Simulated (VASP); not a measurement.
# YBRh3 (Pm-3m) in VASP: further runs, part 3 of 3

VASP 6.6.1. Earlier steps stand in the parts before.

### 4 Single point, PBEsol (15.72 Å³/atom)

This run uses another cell than the first one, of 15.72 Å³/atom.

Input file INCAR:

```
PREC     = Accurate       # precision mode
ENCUT    = 520            # plane-wave cutoff, eV
EDIFF    = 1E-6           # SCF threshold, eV
ISMEAR   = 0              # smearing method
SIGMA    = 0.1            # smearing width, eV
LREAL    = False          # projectors in reciprocal space
LASPH    = True           # aspherical terms in the spheres
NELM     = 100            # most SCF steps
ALGO     = Fast           # electronic algorithm
ISIF     = 2              # what is computed and relaxed
LWAVE    = False          # write WAVECAR
LCHARG   = True           # write CHGCAR
GGA      = PS             # functional
LELF     = True           # ELF
LVHAR    = True         
NBANDS   = 38             # bands
```

Input file KPOINTS:

```
regular mesh
0
Gamma
  8 8 8
```

Input file POSCAR:

```
YBRh3
1.0
    4.2836158701      0.0000000000      0.0000000000
    0.0000000000      4.2836158701      0.0000000000
    0.0000000000      0.0000000000      4.2836158701
Y B Rh
1 1 3
Direct
    0.0000000000      0.0000000000      0.0000000000
    0.5000000000      0.5000000000      0.5000000000
    0.0000000000      0.5000000000      0.5000000000
    0.5000000000      0.0000000000      0.5000000000
    0.5000000000      0.5000000000      0.0000000000
```

Potentials or basis: VASP PAW PBE potentials, release 64 (Y_sv, B, Rh_pv).

The run is started by

```bash
$ cat potpaw_PBE.64/Y_sv/POTCAR potpaw_PBE.64/B/POTCAR potpaw_PBE.64/Rh_pv/POTCAR > POTCAR
$ mpirun -np 1 vasp_std > vasp.out
```

OUTCAR:

```text
PREC = Accurate
   ENCUT = 520
   EDIFF = 1E-6
   ISMEAR = 0
   LREAL = False
   LASPH = True
   NELM = 100
   ISIF = 2
   GGA = PS

 ion  position               nearest neighbor table
   1  0.000  0.000  0.000-   3 3.03   4 3.03   5 3.03   3 3.03   4 3.03   3 3.03   5 3.03   3 3.03
                             4 3.03   5 3.03   4 3.03   5 3.03
   2  0.500  0.500  0.500-   3 2.14   4 2.14   5 2.14   5 2.14   4 2.14   3 2.14
   3  0.000  0.500  0.500-   2 2.14   2 2.14   4 3.03   5 3.03   1 3.03   5 3.03   1 3.03   4 3.03
                             1 3.03   1 3.03   4 3.03   5 3.03   5 3.03   4 3.03
   4  0.500  0.000  0.500-   2 2.14   2 2.14   3 3.03   5 3.03   1 3.03   5 3.03   1 3.03   3 3.03
                             5 3.03   5 3.03   1 3.03   3 3.03   1 3.03   3 3.03
   5  0.500  0.500  0.000-   2 2.14   2 2.14   3 3.03   4 3.03   1 3.03   3 3.03   4 3.03   1 3.03
                             4 3.03   4 3.03   1 3.03   3 3.03   3 3.03   1 3.03

  LATTYP: Found a simple cubic cell.
 ALAT       =     4.2836158701

  Lattice vectors:

 A1 = (   4.2836158701,   0.0000000000,   0.0000000000)
 A2 = (   0.0000000000,   4.2836158701,   0.0000000000)
 A3 = (   0.0000000000,   0.0000000000,   4.2836158701)

Analysis of symmetry for initial positions (statically):
=====================================================================
 Subroutine PRICEL returns:
 Original cell was already a primitive cell.

 Routine SETGRP: Setting up the symmetry group for a
 simple cubic supercell.

 Subroutine GETGRP returns: Found 48 space group operations
 (whereof 48 operations were pure point group operations)
 out of a pool of 48 trial point group operations.

The static configuration has the point symmetry O_h .

Analysis of symmetry for dynamics (positions and initial velocities):
=====================================================================
 Subroutine PRICEL returns:
 Original cell was already a primitive cell.

 Routine SETGRP: Setting up the symmetry group for a
 simple cubic supercell.

 Subroutine GETGRP returns: Found 48 space group operations
 (whereof 48 operations were pure point group operations)
 out of a pool of 48 trial point group operations.

The dynamic configuration has the point symmetry O_h .

 Subroutine INISYM returns: Found 48 space group operations
 (whereof 48 operations are pure point group operations),
 and found     1 'primitive' translations

----------------------------------------------------------------------------------------

                                     Primitive cell

  volume of cell :      78.6016

  direct lattice vectors                    reciprocal lattice vectors
     4.283615870  0.000000000  0.000000000     0.233447636  0.000000000  0.000000000
     0.000000000  4.283615870  0.000000000     0.000000000  0.233447636  0.000000000
     0.000000000  0.000000000  4.283615870     0.000000000  0.000000000  0.233447636

  length of vectors
     4.283615870  4.283615870  4.283615870     0.233447636  0.233447636  0.233447636

  position of ions in fractional coordinates (direct lattice)
     0.000000000  0.000000000  0.000000000
     0.500000000  0.500000000  0.500000000
     0.000000000  0.500000000  0.500000000
     0.500000000  0.000000000  0.500000000
[... 39 lines left out ...]
  0.125000  0.000000  0.000000      6.000000
  0.250000  0.000000  0.000000      6.000000
  0.375000  0.000000  0.000000      6.000000
  0.500000  0.000000  0.000000      3.000000
  0.125000  0.125000  0.000000     12.000000
[... 16 lines left out ...]
  0.375000  0.375000  0.125000     24.000000
  0.500000  0.375000  0.125000     24.000000
 [... further k-points ...]
   k-points           NKPTS =     35   k-points in BZ     NKDIM =     35   number of bands    NBANDS=     38
   number of dos      NEDOS =    301   number of ions     NIONS =      5
   total plane-waves  NPLWV =  32768
   dimension x,y,z NGX =    32 NGY =   32 NGZ =   32
   dimension x,y,z NGXF=    64 NGYF=   64 NGZF=   64
   ions per type =               1   1   3
   NGX,Y,Z   is equivalent  to a cutoff of  12.42, 12.42, 12.42 a.u.
   NGXF,Y,Z  is equivalent  to a cutoff of  24.84, 24.84, 24.84 a.u.
 SYSTEM =  unknown system
   PREC   = accura    normal or accurate (medium, high low for compatibility)
   ISTART =      0    job   : 0-new  1-cont  2-samecut
   ICHARG =      2    charge: 1-file 2-atom 10-const
   ISPIN  =      1    spin polarized calculation?
   LNONCOLLINEAR =      F non collinear calculations
   LSORBIT =      F    spin-orbit coupling
   LASPH  =      T    aspherical Exc in radial PAW
   ENCUT  =  520.0 eV  38.22 Ry    6.18 a.u.   7.96  7.96  7.96*2*pi/ulx,y,z
   NELM   =    100;   NELMIN=  2; NELMDL= -5     # of ELM steps
   EDIFF  = 0.1E-05   stopping-criterion for ELM
   LREAL  =      F    real-space projection
   EDIFFG = 0.1E-04   stopping-criterion for IOM
   NSW    =      0    number of steps for IOM
   IBRION =     -1    ionic relax: 0-MD 1-quasi-New 2-CG
   NFREE  =      0    steps in history (QN), initial steepest desc. (CG)
   ISIF   =      2    stress and relaxation
   ISYM   =      2    0-nonsym 1-usesym 2-fastsym
   POTIM  = 0.5000    time-step for ionic-motion
   TEBEG  =    0.0;   TEEND  =   0.0 temperature during run
   PSTRESS=    0.0 pullay stress
   NELECT =      59.0000    total number of electrons
   NUPDOWN=      -1.0000    fix difference up-down
   EMIN   =  10.00;   EMAX   =-10.00  energy-range for DOS
   EFERMI =   0.00;   METHOD = LEGACY
   ISMEAR =     0;   SIGMA  =   0.10  broadening in eV -4-tet -1-fermi 0-gaus
   EFERMI_NEDOS =   21; number of points for ismear=-14 and -15
   IALGO  =     68    algorithm
   IMIX   =      4    mixing-type and parameters
     AMIX     =   0.40;   BMIX     =  1.00
     AMIX_MAG =   1.60;   BMIX_MAG =  1.00
  volume/ion in A,a.u.               =      15.72       106.09
  Fermi-wavevector in a.u.,A,eV,Ry     =   1.487813  2.811559 30.117682  2.213587
  Thomas-Fermi vector in A             =   2.600926
   LORBIT       =      0    0 simple, 1 ext, 2 COOP (PROOUT), +10 PAW based schemes
   GGA     = PS    functional components
   LHFCALC =     F    Hartree Fock is set to
   AEXX    =    0.0000 exact exchange contribution
   IVDW    =     0    specifies the selected vdW correction
   LEPSILON=     F    determine dielectric tensor
   LRPA    =     F    only Hartree local field effects (RPA)
 non-spin polarized calculation
 RMM-DIIS sequential band-by-band and
 Gauss-broadening in eV      SIGMA  =   0.10
  energy-cutoff  :      520.00
  volume of cell :       78.60
 maximum number of plane-waves:      2176
 NGX is ok and might be reduce to    32
   NGX = 15   NGY = 15   NGZ = 15

 number of electron      58.9999996 magnetization

 Free energy of the ion-electron system (eV)
  ---------------------------------------------------
  ext. energy  EPLUGINS =         0.00000000
  ---------------------------------------------------
  free energy    TOTEN  =       -41.81012029 eV

  energy without entropy =      -41.78725803  energy(sigma->0) =      -41.79868916

 E-fermi :   7.3062     XC(G=0): -12.3986

 val. band max:        7.2936820307   @ k =   0.3750   0.1250   0.1250
 cond. band min:       7.3073779122   @ k =   0.5000   0.1250   0.0000
 fundamental gap:      0.0136958815
 Fermi energy:         7.3061700780

 k-point     1 :       0.0000    0.0000    0.0000
  band No.  band energies     occupation
      1     -38.8527      2.00000
      2     -38.8527      2.00000
      3     -38.8527      2.00000
      4     -38.3986      2.00000
      5     -38.3986      2.00000
      6     -38.3986      2.00000
[... 973 lines left out ...]
     37      12.3855      0.00000
     38      13.1662      0.00000

 [... further k-points ...]

------------------------ aborting loop because EDIFF is reached ----------------------------------------

  FORCE on cell =-STRESS in cart. coord.  units (eV):
  Direction    XX          YY          ZZ          XY          YZ          ZX
  --------------------------------------------------------------------------------------
  -------------------------------------------------------------------------------------
  Total       -7.6303206     -7.6303206     -7.6303206     -0.0000000      0.0000000     -0.0000000
  in kB     -155.5327352   -155.5327352   -155.5327352     -0.0000000      0.0000000     -0.0000000
  external PRESSURE =    -155.5327352 kB  Pullay stress =       0.0000000 kB

 VOLUME and BASIS-vectors are now :
 -----------------------------------------------------------------------------
  energy-cutoff  :      520.00
  volume of cell :       78.60
      direct lattice vectors                 reciprocal lattice vectors
     4.283615870  0.000000000  0.000000000     0.233447636  0.000000000  0.000000000
     0.000000000  4.283615870  0.000000000     0.000000000  0.233447636  0.000000000
     0.000000000  0.000000000  4.283615870     0.000000000  0.000000000  0.233447636

 POSITION                                       TOTAL-FORCE (eV/Angst)
 -----------------------------------------------------------------------------------
      0.00000      0.00000      0.00000         0.000000      0.000000      0.000000
      2.14181      2.14181      2.14181         0.000000      0.000000      0.000000
      0.00000      2.14181      2.14181         0.000000      0.000000      0.000000
      2.14181      0.00000      2.14181         0.000000      0.000000      0.000000
      2.14181      2.14181      0.00000         0.000000      0.000000      0.000000
 -----------------------------------------------------------------------------------
    total drift:                                0.000000     -0.000000     -0.000000

  FREE ENERGIE OF THE ION-ELECTRON SYSTEM (eV)
  ---------------------------------------------------
  free  energy   TOTEN  =       -41.8101202854 eV

  energy  without entropy=      -41.7872580280  energy(sigma->0) =      -41.79868916
```

It took 65 s on 1 thread of Intel Xeon 6975P-C (Granite Rapids), shared host; peak memory 0.26 GiB.

What came out:

| Property | Result |
| --- | --- |
| Free energy | -41.8101 eV |
| Pressure | -15.6 GPa |
| Band gap on the k mesh | zero (an odd number of electrons rules out a gap without spin polarisation) |

Levels at points of the mesh, in eV from the Fermi level:
| k point | band 26 | band 27 | band 28 | band 29 | band 30 | band 31 | band 32 | band 33 |
| --- | --- | --- | --- | --- | --- | --- | --- | --- |
| (0.00, 0.00, 0.00) | -0.57 | -0.57 | -0.57 | 0.24 | 0.24 | 0.24 | 0.26 | 3.50 |
| (0.50, 0.00, 0.00) | -1.21 | -1.02 | -1.02 | -0.63 | 0.25 | 1.77 | 1.77 | 3.09 |
| (0.50, 0.50, 0.00) | -1.97 | -1.20 | -1.00 | -0.74 | -0.41 | 1.38 | 1.38 | 3.04 |
| (0.50, 0.50, 0.50) | -1.08 | 0.11 | 0.11 | 0.11 | 1.42 | 1.42 | 1.42 | 2.03 |

Caveat: the cell stands under tension; the PAW data sets were made with another functional, which shifts forces and pressure a little.

### 5 The runs side by side

```csv
cell,gap on the mesh (eV),pressure (GPa)
"a = 4.191 Å, 5 atoms",none,-5.6
"a = 4.231 Å, 5 atoms",none,-10.4
"a = 4.284 Å, 5 atoms",none,-15.6
```

Alike in all rows: task single point; level PBEsol; potentials or basis VASP PAW PBE potentials, release 64 (Y_sv, B, Rh_pv); no spin polarisation; k mesh 8 × 8 × 8; cutoff (eV) 520; smearing gaussian 0.1 eV.

Caveats: the cell stands under tension; the PAW data sets were made with another functional, which shifts forces and pressure a little.

Absolute energies hang on the potentials; compare differences alone.
